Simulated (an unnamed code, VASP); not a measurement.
# ZnF2 in two plane-wave programs

Aim: how closely do two programs agree when they are given the same cell, functional and k mesh? The cell is taken from a series of runs on this material, whose earlier steps may have relaxed, scaled, displaced or heated it; both programs get it as it stands.

Program: the unnamed code. Level of theory: plane waves, with VASP 6.6.1 beside it; PBEsol with D3(BJ). Results are calculated unless marked as measured.

**1. The starting structure**

The structure is tetragonal, space group P4_2/mnm (No. 136). Conventional cell: a = 4.705 Å, b = 4.705 Å, c = 3.134 Å, α = 90.00°, β = 90.00°, γ = 90.00°. Zn has 6 F at 2.01 to 2.05 Å nearest. Nearest to F lie 3 Zn at 2.01 to 2.05 Å. Farther neighbours and most contacts between anions are not listed.

**2. VASP: relaxation of cell and atoms, PBEsol with D3(BJ)**

The relaxed volume is the usual yardstick between codes: in a stiff, nearly cubic crystal its relative difference is about their pressure difference at one cell divided by the bulk modulus.

Lines of VASP's logs that name or quote its potential files are left out.

File INCAR:

```
SYSTEM = ZnF2
PREC = Accurate
ENCUT = 600
EDIFF = 1E-07
NELM = 120
ISMEAR = 0
SIGMA = 0.02
LREAL = .FALSE.
ALGO = Normal
GGA = PS
IVDW = 12
NBANDS = 32
LORBIT = 11
LWAVE = .FALSE.
LCHARG = .FALSE.
ISIF = 3
IBRION = 2
NSW = 80
EDIFFG = -0.005
LASPH = .TRUE.
GGA_COMPAT = .FALSE.
NELMIN = 4
EFERMI = MIDGAP
KPAR = 2
```

File POSCAR:

```
ZnF2
1.0
    4.7048000000      0.0000000000      0.0000000000
    0.0000000000      4.7048000000      0.0000000000
    0.0000000000      0.0000000000      3.1338000000
Zn F
2 4
Direct
    0.0000000000      0.0000000000      0.0000000000
    0.5000000000      0.5000000000      0.5000000000
    0.3024001020      0.3024001020      0.0000000000
    0.1975998980      0.8024001020      0.5000000000
    0.6975998980      0.6975998980      0.0000000000
    0.8024001020      0.1975998980      0.5000000000
```

File KPOINTS:

```
Automatic mesh
0
Gamma
4 4 6
0 0 0
```

PAW data sets: Zn and F (PBE family, release 64).

Launch:

```bash
$ mpirun -np 2 vasp_std
```

Numbers of over 12 decimals in the logs are rounded to 6 here.

What it wrote:

```text
[banner, memory and clock lines left out]
running    2 mpi-ranks, on    1 nodes
 distrk:  each k-point on    1 cores,    2 groups
 distr:  one band on    1 cores,    1 groups

 POSCAR found type information on POSCAR ZnF
 POSCAR found :  2 types and       6 ions
|                                                                             |
|               ----> ADVICE to this user running VASP <----                  |
|                                                                             |
|     You enforced a specific xc type in the INCAR file but a different       |
|     [... a line on the potential file left out ...]
|     I HOPE YOU KNOW WHAT YOU ARE DOING!                                     |
|                                                                             |

 LDA part: xc-table for (Slater+PW92), standard interpolation
 POSCAR, INCAR and KPOINTS ok, starting setup
 FFT: planning ... GRIDC
 FFT: planning ... GRID_SOFT
 FFT: planning ... GRID
 WAVECAR not read
 entering main loop
       N       E                     dE             d eps       ncg     rms          rms(c)
DAV:   1     0.627915342560E+03    0.62792E+03   -0.29932E+04  1536   0.243E+03
DAV:   2     0.437331485399E+02   -0.58418E+03   -0.55577E+03  1728   0.566E+02
DAV:   3    -0.254516976241E+02   -0.69185E+02   -0.68748E+02  1784   0.199E+02
DAV:   4    -0.269597754497E+02   -0.15081E+01   -0.15069E+01  1760   0.314E+01
DAV:   5    -0.269731214271E+02   -0.13346E-01   -0.13344E-01  1784   0.287E+00    0.133E+01
DAV:   6    -0.246663885907E+02    0.23067E+01   -0.61314E+00  2400   0.445E+01    0.847E+00
DAV:   7    -0.247548216311E+02   -0.88433E-01   -0.19300E+00  1576   0.969E+00    0.521E+00
DAV:   8    -0.247733590910E+02   -0.18537E-01   -0.64208E-01  2416   0.172E+01    0.181E+00
DAV:   9    -0.247124967281E+02    0.60862E-01   -0.22591E-01  2536   0.153E+01    0.195E-01
DAV:  10    -0.247172356495E+02   -0.47389E-02   -0.47001E-02  1680   0.181E+00    0.216E-01
DAV:  11    -0.247167073460E+02    0.52830E-03   -0.21306E-03  2336   0.107E+00    0.896E-02
DAV:  12    -0.247167434668E+02   -0.36121E-04   -0.11139E-03  1864   0.296E-01    0.292E-02
DAV:  13    -0.247167289939E+02    0.14473E-04   -0.55025E-05  2112   0.162E-01    0.142E-02
DAV:  14    -0.247167286231E+02    0.37077E-06   -0.19434E-05  1984   0.407E-02    0.585E-03
DAV:  15    -0.247167283189E+02    0.30418E-06   -0.64932E-07  1736   0.782E-03    0.402E-03
DAV:  16    -0.247167280980E+02    0.22090E-06   -0.15696E-06  2360   0.148E-02    0.119E-03
DAV:  17    -0.247167280766E+02    0.21414E-07   -0.13493E-07   936   0.431E-03
   1 F= -.25357023E+02 E0= -.25357023E+02  d E =-.253570E+02
[...]
2 F= -.25358484E+02 E0= -.25358484E+02  d E =-.146075E-02
[...]
3 F= -.25358529E+02 E0= -.25358529E+02  d E =-.150599E-02
[...]
4 F= -.25358711E+02 E0= -.25358711E+02  d E =-.181741E-03
 trial-energy change:   -0.000182  1 .order   -0.000182   -0.000231   -0.000133
 step:   2.2728(harm=  2.2728)  dis= 0.00276  next Energy=   -25.358800 (dE=-0.271E-03)
 bond charge predicted
       N       E                     dE             d eps       ncg     rms          rms(c)
DAV:   1    -0.247144685681E+02   -0.32229E-03   -0.14812E-01  1536   0.297E+00    0.149E-01
DAV:   2    -0.247147114445E+02   -0.24288E-03   -0.60848E-03  1784   0.581E-01    0.535E-02
DAV:   3    -0.247146810707E+02    0.30374E-04   -0.40618E-05  2080   0.210E-01    0.319E-02
DAV:   4    -0.247146699546E+02    0.11116E-04   -0.35132E-05  2528   0.112E-01    0.763E-03
DAV:   5    -0.247146703801E+02   -0.42552E-06   -0.12359E-05  2144   0.571E-02    0.275E-03
DAV:   6    -0.247146703913E+02   -0.11191E-07   -0.58913E-07  1600   0.186E-02
   5 F= -.25358805E+02 E0= -.25358805E+02  d E =-.276276E-03
 curvature:  -1.23 expect dE=-0.856E-05 dE for cont linesearch -0.236E-06
 trial: gam=-0.01395 g(F)=  0.125E-08 g(S)=  0.696E-05 ort = 0.704E-05 (trialstep = 0.123E+01)
 search vector abs. value=  0.682E-05
 reached required accuracy - stopping structural energy minimisation
```

Parts of OUTCAR (step 2):

```text
ion  position               nearest neighbor table
   1  0.000  0.000  0.000-   3 2.01   5 2.01   4 2.05   6 2.05   4 2.05   6 2.05
   2  0.500  0.500  0.500-   4 2.01   6 2.01   5 2.05   3 2.05   3 2.05   5 2.05
   3  0.302  0.302  0.000-   1 2.01   2 2.05   2 2.05
   4  0.198  0.802  0.500-   2 2.01   1 2.05   1 2.05
   5  0.698  0.698  0.000-   1 2.01   2 2.05   2 2.05
   6  0.802  0.198  0.500-   2 2.01   1 2.05   1 2.05

  LATTYP: Found a simple tetragonal cell.
 ALAT       =     4.7048000000
 C/A-ratio  =     0.6660856997

 Subroutine GETGRP returns: Found 16 space group operations
 (whereof  8 operations were pure point group operations)

The static configuration has the point symmetry D_2h.
 The point group associated with its full space group is D_4h.

 Found     24 irreducible k-points:

   k-points           NKPTS =     24   k-points in BZ     NKDIM =     24   number of bands    NBANDS=     32

   dimension x,y,z NGX =    40 NGY =   40 NGZ =   28
   dimension x,y,z NGXF=    80 NGYF=   80 NGZF=   56

   ENCUT  =  600.0 eV  44.10 Ry    6.64 a.u.   9.40  9.40  6.26*2*pi/ulx,y,z

   NELECT =      52.0000    total number of electrons

 k-points in reciprocal lattice and weights: Automatic mesh
   0.00000000  0.00000000  0.00000000       0.010
   0.25000000  0.00000000  0.00000000       0.042
   0.50000000  0.00000000  0.00000000       0.021
   0.25000000  0.25000000  0.00000000       0.042
   0.50000000  0.25000000  0.00000000       0.042
   0.50000000  0.50000000  0.00000000       0.010
   0.00000000  0.00000000  0.16666667       0.021
   0.25000000  0.00000000  0.16666667       0.083
   0.50000000  0.00000000  0.16666667       0.042
[...]
0.50000000  0.25000000  0.50000000       0.042
   0.50000000  0.50000000  0.50000000       0.010

 Edisp (eV)   -0.64456

 average (electrostatic) potential at core
       1 -36.5673       2 -36.5673       3 -78.5699       4 -78.5699       5 -78.5699
       6 -78.5699

 E-fermi :   0.5013

 k-point     1 :       0.0000    0.0000    0.0000
  band No.  band energies     occupation
    ...
     22      -2.7646      2.00000
     23      -2.4010      2.00000
     24      -1.5282      2.00000
     25      -1.5282      2.00000
     26      -1.1796      2.00000
     27       2.1822      0.00000
     28       8.1012      0.00000
     29       8.2776      0.00000
     30       8.2776      0.00000
     31      12.1302      0.00000
    ...

 k-point     2 :       0.2500    0.0000    0.0000
  band No.  band energies     occupation
    ...
     22      -2.5391      2.00000
     23      -2.4619      2.00000
     24      -1.5828      2.00000
     25      -1.5627      2.00000
     26      -1.3291      2.00000
     27       3.0357      0.00000
     28       6.6752      0.00000
     29       8.6128      0.00000
     30       9.1209      0.00000
     31      11.6910      0.00000
    ...

 k-point     3 :       0.5000    0.0000    0.0000
  band No.  band energies     occupation
    ...
     22      -2.8206      2.00000
     23      -1.8319      2.00000
     24      -1.8319      2.00000
     25      -1.6166      2.00000
     26      -1.6166      2.00000
     27       4.8195      0.00000
     28       4.8195      0.00000
     29       9.2196      0.00000
     30       9.2196      0.00000
     31      11.6666      0.00000
    ...

 Edisp (eV)   -0.64413

  Total      -0.00837    -0.00837     0.02694    -0.00000     0.00000     0.00000
  in kB      -0.19446    -0.19446     0.62596    -0.00000     0.00000     0.00000
  external pressure =        0.08 kB  Pullay stress =        0.00 kB

  energy-cutoff  :      600.00
  volume of cell :       68.96
      direct lattice vectors                 reciprocal lattice vectors
     4.695717544 -0.000000000  0.000000000     0.212959998  0.000000000  0.000000000
    -0.000000000  4.695717544  0.000000000     0.000000000  0.212959998  0.000000000
     0.000000000  0.000000000  3.127565452     0.000000000  0.000000000  0.319737513

 POSITION                                       TOTAL-FORCE (eV/Angst)
 -----------------------------------------------------------------------------------
      0.00000      0.00000      0.00000        -0.000000      0.000000      0.000000
      2.34786      2.34786      1.56378         0.000000      0.000000      0.000000
      1.42454      1.42454      0.00000         0.000057      0.000057      0.000000
      0.92332      3.77240      1.56378        -0.000057      0.000057      0.000000
      3.27118      3.27118      0.00000        -0.000057     -0.000057      0.000000
      3.77240      0.92332      1.56378         0.000057     -0.000057      0.000000
 -----------------------------------------------------------------------------------
    total drift:                                0.000000      0.000000      0.000000

  FREE ENERGIE OF THE ION-ELECTRON SYSTEM (eV)
  ---------------------------------------------------
  free  energy   TOTEN  =       -25.3588050473 eV

  energy  without entropy=      -25.3588050473  energy(sigma->0) =      -25.35880505

 reached required accuracy - stopping structural energy minimisation

 total charge
# of ion       s       p       d       tot
------------------------------------------
    1        0.343   0.369   9.951  10.664
    2        0.343   0.369   9.951  10.664
    3        1.728   4.352   0.000   6.080
    4        1.728   4.352   0.000   6.080
    5        1.728   4.352   0.000   6.080
    6        1.728   4.352   0.000   6.080
--------------------------------------------------
tot          7.598  18.148  19.902  45.649

[... 3 further parts left out ...]
```

CONTCAR:

```
ZnF2
   1.00000000000000
     4.6957175438812060   -0.0000000000000000    0.0000000000000000
    -0.0000000000000000    4.6957175438812060    0.0000000000000000
     0.0000000000000000    0.0000000000000000    3.1275654515514382
  Zn              F
     2     4
Direct
     0.0000000000000000    0.0000000000000000    0.0000000000000000
     0.5000000000000000    0.5000000000000000    0.5000000000000000
     0.3033698549887441    0.3033698549887441    0.0000000000000000
     0.1966301450112559    0.8033698549887440    0.5000000000000000
     0.6966301450112560    0.6966301450112560    0.0000000000000000
     0.8033698549887440    0.1966301450112559    0.5000000000000000
```

The run keeps the 16 symmetry operations of its start, so it cannot find a distortion of lower symmetry.

(Part 1 of 2 ends here.)

[Lines on the potential files, build, host, timing and source positions are cut from VASP's logs without a mark.]

[Logs are printed without paths, hosts, clocks, repeated set-up lines and the standing remarks that a program may print on its own settings, such as how far it seeks lower states.]

[Hosts, paths, dates, database ids (printed as entryN), source tags and the programs' standing remarks are cut or masked in the printed files.]

[VASP runs that did not converge can be left out without a line of their own.]
